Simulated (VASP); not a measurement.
# Ba3SnS4 (Pm-3m) in VASP: single point with PBEsol

Aim: the single point of Ba3SnS4 with PBEsol.

Everything below comes from runs of VASP 6.6.1. Logs are shortened: lines on timing, memory, paths and dates and some standing lists are left out, and cuts for length are marked.

### 1 Starting point

It takes space group Pm-3m (No. 221, cubic). Conventional cell: a = 6.333 Å, b = 6.333 Å, c = 6.333 Å, α = 90.00°, β = 90.00°, γ = 90.00°. Around Ba (site symmetry 4/mmm) lie 6 S at 3.17 Å. Sn (site symmetry m-3m) is surrounded by 6 S at 3.17 Å. S (site symmetry m-3m) has 6 Ba at 3.17 Å as nearest neighbours. Around S (site symmetry 4/mmm) lie 4 Ba at 3.17 Å and 2 Sn at 3.17 Å.

The cell comes from a database or a generator and needn't be the stable form of this composition.

### 2 Single point, PBEsol

Contents of INCAR:

```
PREC     = Accurate       # precision mode
ENCUT    = 520            # plane-wave cutoff, eV
EDIFF    = 1E-7           # SCF threshold, eV
ISMEAR   = 0              # smearing method
SIGMA    = 0.01           # smearing width, eV
LREAL    = False          # projectors in reciprocal space
LASPH    = True           # aspherical terms in the spheres
NELM     = 60             # most SCF steps
ALGO     = Normal         # electronic algorithm
ISIF     = 2              # what is computed and relaxed
LWAVE    = False          # write WAVECAR
LCHARG   = False          # write CHGCAR
GGA      = PS             # functional
NBANDS   = 44             # bands
```

Contents of KPOINTS:

```
regular mesh
0
Gamma
  3 3 3
```

Contents of POSCAR:

```
Ba3SnS4
1.0
    6.3325770000      0.0000000000      0.0000000000
    0.0000000000      6.3325770000      0.0000000000
    0.0000000000      0.0000000000      6.3325770000
Ba Sn S
3 1 4
Direct
    0.0000000000      0.0000000000      0.5000000000
    0.0000000000      0.5000000000      0.0000000000
    0.5000000000      0.0000000000      0.0000000000
    0.5000000000      0.5000000000      0.5000000000
    0.0000000000      0.0000000000      0.0000000000
    0.5000000000      0.5000000000      0.0000000000
    0.5000000000      0.0000000000      0.5000000000
    0.0000000000      0.5000000000      0.5000000000
```

Potentials or basis: VASP PAW PBE potentials, release 64 (Ba_sv, Sn_d, S).

Started as:

```bash
cat potpaw_PBE.64/Ba_sv/POTCAR potpaw_PBE.64/Sn_d/POTCAR potpaw_PBE.64/S/POTCAR > POTCAR
mpirun -np 1 vasp_std > vasp.out
```

OUTCAR:

```text
PREC = Accurate
   ENCUT = 520
   EDIFF = 1E-7
   ISMEAR = 0
   LREAL = False
   LASPH = True
   NELM = 60
   ISIF = 2
   GGA = PS

 ion  position               nearest neighbor table
   1  0.000  0.000  0.500-   5 3.17   7 3.17   8 3.17   5 3.17   8 3.17   7 3.17   3 4.48   3 4.48
                             2 4.48   2 4.48   2 4.48   3 4.48   2 4.48   3 4.48
   2  0.000  0.500  0.000-   5 3.17   6 3.17   8 3.17   8 3.17   5 3.17   6 3.17   3 4.48   1 4.48
                             3 4.48   1 4.48   1 4.48   3 4.48   1 4.48   3 4.48
   3  0.500  0.000  0.000-   5 3.17   6 3.17   7 3.17   7 3.17   6 3.17   5 3.17   2 4.48   2 4.48
                             1 4.48   1 4.48   2 4.48   1 4.48   1 4.48   2 4.48
   4  0.500  0.500  0.500-   6 3.17   7 3.17   8 3.17   6 3.17   7 3.17   8 3.17
   5  0.000  0.000  0.000-   1 3.17   2 3.17   3 3.17   1 3.17   2 3.17   3 3.17
   6  0.500  0.500  0.000-   2 3.17   3 3.17   4 3.17   4 3.17   3 3.17   2 3.17
   7  0.500  0.000  0.500-   1 3.17   3 3.17   4 3.17   3 3.17   4 3.17   1 3.17
   8  0.000  0.500  0.500-   1 3.17   2 3.17   4 3.17   2 3.17   1 3.17   4 3.17

  LATTYP: Found a simple cubic cell.
 ALAT       =     6.3325770000

  Lattice vectors:

 A1 = (   6.3325770000,   0.0000000000,   0.0000000000)
 A2 = (   0.0000000000,   6.3325770000,   0.0000000000)
 A3 = (   0.0000000000,   0.0000000000,   6.3325770000)

Analysis of symmetry for initial positions (statically):
=====================================================================
 Subroutine PRICEL returns:
 Original cell was already a primitive cell.

 Routine SETGRP: Setting up the symmetry group for a
 simple cubic supercell.

 Subroutine GETGRP returns: Found 48 space group operations
 (whereof 48 operations were pure point group operations)
 out of a pool of 48 trial point group operations.

The static configuration has the point symmetry O_h .

Analysis of symmetry for dynamics (positions and initial velocities):
=====================================================================
 Subroutine PRICEL returns:
 Original cell was already a primitive cell.

 Routine SETGRP: Setting up the symmetry group for a
 simple cubic supercell.

 Subroutine GETGRP returns: Found 48 space group operations
 (whereof 48 operations were pure point group operations)
 out of a pool of 48 trial point group operations.

The dynamic configuration has the point symmetry O_h .

 Subroutine INISYM returns: Found 48 space group operations
 (whereof 48 operations are pure point group operations),
 and found     1 'primitive' translations

----------------------------------------------------------------------------------------

                                     Primitive cell

  volume of cell :     253.9460

  direct lattice vectors                    reciprocal lattice vectors
     6.332577000  0.000000000  0.000000000     0.157913595  0.000000000  0.000000000
     0.000000000  6.332577000  0.000000000     0.000000000  0.157913595  0.000000000
     0.000000000  0.000000000  6.332577000     0.000000000  0.000000000  0.157913595

  length of vectors
     6.332577000  6.332577000  6.332577000     0.157913595  0.157913595  0.157913595

  position of ions in fractional coordinates (direct lattice)
     0.000000000  0.000000000  0.500000000
     0.000000000  0.500000000  0.000000000
     0.500000000  0.000000000  0.000000000
     0.500000000  0.500000000  0.500000000
     0.000000000  0.000000000  0.000000000
     0.500000000  0.500000000  0.000000000
     0.500000000  0.000000000  0.500000000
     0.000000000  0.500000000  0.500000000

  ion indices of the primitive-cell ions
   primitive index   ion index
                 1           1
                 2           2
                 3           3
                 4           4
                 5           5
                 6           6
                 7           7
                 8           8

----------------------------------------------------------------------------------------

 KPOINTS: regular mesh

Automatic generation of k-mesh.
 Grid dimensions read from file:
 generate k-points for:    3    3    3

 Generating k-lattice:

  Cartesian coordinates                     Fractional coordinates (reciprocal lattice)
     0.052637865  0.000000000  0.000000000     0.333333333  0.000000000  0.000000000
     0.000000000  0.052637865  0.000000000     0.000000000  0.333333333  0.000000000
     0.000000000  0.000000000  0.052637865     0.000000000  0.000000000  0.333333333

  Length of vectors
     0.052637865  0.052637865  0.052637865

  Shift w.r.t. Gamma in fractional coordinates (k-lattice)
     0.000000000  0.000000000  0.000000000

 Subroutine IBZKPT returns following result:
 ===========================================

 Found      4 irreducible k-points:

 Following reciprocal coordinates:
            Coordinates               Weight
  0.000000  0.000000  0.000000      1.000000
  0.333333  0.000000  0.000000      6.000000
  0.333333  0.333333  0.000000     12.000000
  0.333333  0.333333  0.333333      8.000000
   k-points           NKPTS =      4   k-points in BZ     NKDIM =      4   number of bands    NBANDS=     44
   number of dos      NEDOS =    301   number of ions     NIONS =      8
   total plane-waves  NPLWV = 110592
   dimension x,y,z NGX =    48 NGY =   48 NGZ =   48
   dimension x,y,z NGXF=    96 NGYF=   96 NGZF=   96
   ions per type =               3   1   4
   NGX,Y,Z   is equivalent  to a cutoff of  12.60, 12.60, 12.60 a.u.
   NGXF,Y,Z  is equivalent  to a cutoff of  25.20, 25.20, 25.20 a.u.
 SYSTEM =  unknown system
   PREC   = accura    normal or accurate (medium, high low for compatibility)
   ISTART =      0    job   : 0-new  1-cont  2-samecut
   ICHARG =      2    charge: 1-file 2-atom 10-const
   ISPIN  =      1    spin polarized calculation?
   LNONCOLLINEAR =      F non collinear calculations
   LSORBIT =      F    spin-orbit coupling
   LASPH  =      T    aspherical Exc in radial PAW
   ENCUT  =  520.0 eV  38.22 Ry    6.18 a.u.  11.77 11.77 11.77*2*pi/ulx,y,z
   NELM   =     60;   NELMIN=  2; NELMDL= -5     # of ELM steps
   EDIFF  = 0.1E-06   stopping-criterion for ELM
   LREAL  =      F    real-space projection
   EDIFFG = 0.1E-05   stopping-criterion for IOM
   NSW    =      0    number of steps for IOM
   IBRION =     -1    ionic relax: 0-MD 1-quasi-New 2-CG
   NFREE  =      0    steps in history (QN), initial steepest desc. (CG)
   ISIF   =      2    stress and relaxation
   ISYM   =      2    0-nonsym 1-usesym 2-fastsym
   POTIM  = 0.5000    time-step for ionic-motion
   TEBEG  =    0.0;   TEEND  =   0.0 temperature during run
   PSTRESS=    0.0 pullay stress
   NELECT =      68.0000    total number of electrons
   NUPDOWN=      -1.0000    fix difference up-down
   EMIN   =  10.00;   EMAX   =-10.00  energy-range for DOS
   EFERMI =   0.00;   METHOD = LEGACY
   ISMEAR =     0;   SIGMA  =   0.01  broadening in eV -4-tet -1-fermi 0-gaus
   EFERMI_NEDOS =   21; number of points for ismear=-14 and -15
   IALGO  =     38    algorithm
   IMIX   =      4    mixing-type and parameters
     AMIX     =   0.40;   BMIX     =  1.00
     AMIX_MAG =   1.60;   BMIX_MAG =  1.00
  volume/ion in A,a.u.               =      31.74       214.21
  Fermi-wavevector in a.u.,A,eV,Ry     =   1.055190  1.994020 15.149079  1.113426
  Thomas-Fermi vector in A             =   2.190379
   LORBIT       =      0    0 simple, 1 ext, 2 COOP (PROOUT), +10 PAW based schemes
   GGA     = PS    functional components
   LHFCALC =     F    Hartree Fock is set to
   AEXX    =    0.0000 exact exchange contribution
   IVDW    =     0    specifies the selected vdW correction
   LEPSILON=     F    determine dielectric tensor
   LRPA    =     F    only Hartree local field effects (RPA)
 non-spin polarized calculation
 Gauss-broadening in eV      SIGMA  =   0.01
  energy-cutoff  :      520.00
  volume of cell :      253.95
 maximum number of plane-waves:      6859
 NGX is ok and might be reduce to    48
   NGX = 23   NGY = 23   NGZ = 23

 number of electron      68.0000013 magnetization

 Free energy of the ion-electron system (eV)
  ---------------------------------------------------
  ext. energy  EPLUGINS =         0.00000000
  ---------------------------------------------------
  free energy    TOTEN  =       -41.36479778 eV

  energy without entropy =      -41.36479778  energy(sigma->0) =      -41.36479778

 E-fermi :   1.7887     XC(G=0):  -8.9107

 val. band max:        1.7438240163   @ k =   0.0000   0.0000   0.0000
 cond. band min:       4.1212640326   @ k =   0.0000   0.0000   0.0000
 fundamental gap:      2.3774400163
 Fermi energy:         1.7886937292

 k-point     1 :       0.0000    0.0000    0.0000
  band No.  band energies     occupation
      1     -24.1789      2.00000
      2     -24.1286      2.00000
      3     -24.1286      2.00000
      4     -18.8112      2.00000
      5     -18.8112      2.00000
      6     -18.8112      2.00000
[... 36 lines left out ...]
     43       6.8174      0.00000
     44       6.8678      0.00000

 k-point     2 :       0.3333    0.0000    0.0000
  band No.  band energies     occupation
      1     -24.1679      2.00000
      2     -24.1388      2.00000
      3     -24.1281      2.00000
      4     -18.8112      2.00000
      5     -18.8112      2.00000
      6     -18.8112      2.00000
[... 36 lines left out ...]
     43       6.9963      0.00000
     44       7.3337      0.00000

 k-point     3 :       0.3333    0.3333    0.0000
  band No.  band energies     occupation
      1     -24.1587      2.00000
      2     -24.1404      2.00000
      3     -24.1346      2.00000
      4     -18.8112      2.00000
      5     -18.8112      2.00000
      6     -18.8112      2.00000
[... 36 lines left out ...]
     43       7.1117      0.00000
     44       7.5829      0.00000

 k-point     4 :       0.3333    0.3333    0.3333
  band No.  band energies     occupation
      1     -24.1525      2.00000
      2     -24.1399      2.00000
      3     -24.1399      2.00000
      4     -18.8112      2.00000
      5     -18.8112      2.00000
      6     -18.8112      2.00000
[... 36 lines left out ...]
     43       7.5985      0.00000
     44       7.9228      0.00000

------------------------ aborting loop because EDIFF is reached ----------------------------------------

  FORCE on cell =-STRESS in cart. coord.  units (eV):
  Direction    XX          YY          ZZ          XY          YZ          ZX
  --------------------------------------------------------------------------------------
  -------------------------------------------------------------------------------------
  Total       -3.4504989     -3.4504989     -3.4504989      0.0000000      0.0000000     -0.0000000
  in kB      -21.7696293    -21.7696293    -21.7696293      0.0000000      0.0000000     -0.0000000
  external PRESSURE =     -21.7696293 kB  Pullay stress =       0.0000000 kB

 VOLUME and BASIS-vectors are now :
 -----------------------------------------------------------------------------
  energy-cutoff  :      520.00
  volume of cell :      253.95
      direct lattice vectors                 reciprocal lattice vectors
     6.332577000  0.000000000  0.000000000     0.157913595  0.000000000  0.000000000
     0.000000000  6.332577000  0.000000000     0.000000000  0.157913595  0.000000000
     0.000000000  0.000000000  6.332577000     0.000000000  0.000000000  0.157913595

 POSITION                                       TOTAL-FORCE (eV/Angst)
 -----------------------------------------------------------------------------------
      0.00000      0.00000      3.16629         0.000000      0.000000      0.000000
      0.00000      3.16629      0.00000         0.000000      0.000000      0.000000
      3.16629      0.00000      0.00000         0.000000      0.000000      0.000000
      3.16629      3.16629      3.16629         0.000000      0.000000      0.000000
      0.00000      0.00000      0.00000         0.000000      0.000000      0.000000
      3.16629      3.16629      0.00000         0.000000      0.000000      0.000000
      3.16629      0.00000      3.16629         0.000000      0.000000      0.000000
      0.00000      3.16629      3.16629         0.000000      0.000000      0.000000
 -----------------------------------------------------------------------------------
    total drift:                                0.000000      0.000000      0.000000

  FREE ENERGIE OF THE ION-ELECTRON SYSTEM (eV)
  ---------------------------------------------------
  free  energy   TOTEN  =       -41.3647977833 eV

  energy  without entropy=      -41.3647977833  energy(sigma->0) =      -41.36479778
```

It took 29 s on 1 thread of Intel Xeon 6975P-C (Granite Rapids), shared host; peak memory 0.33 GiB.

What came out:

```yaml
Free_energy: -41.3648 eV
Pressure: -2.2 GPa
Band_gap_on_the_k_mesh: 2.38 eV, direct
```

Caveat: the PAW data sets were made with another functional, which shifts forces and pressure a little; spin-orbit coupling is left out, which moves the levels of the heavy elements; an odd mesh through Γ misses points on the zone boundary, where band edges often lie.
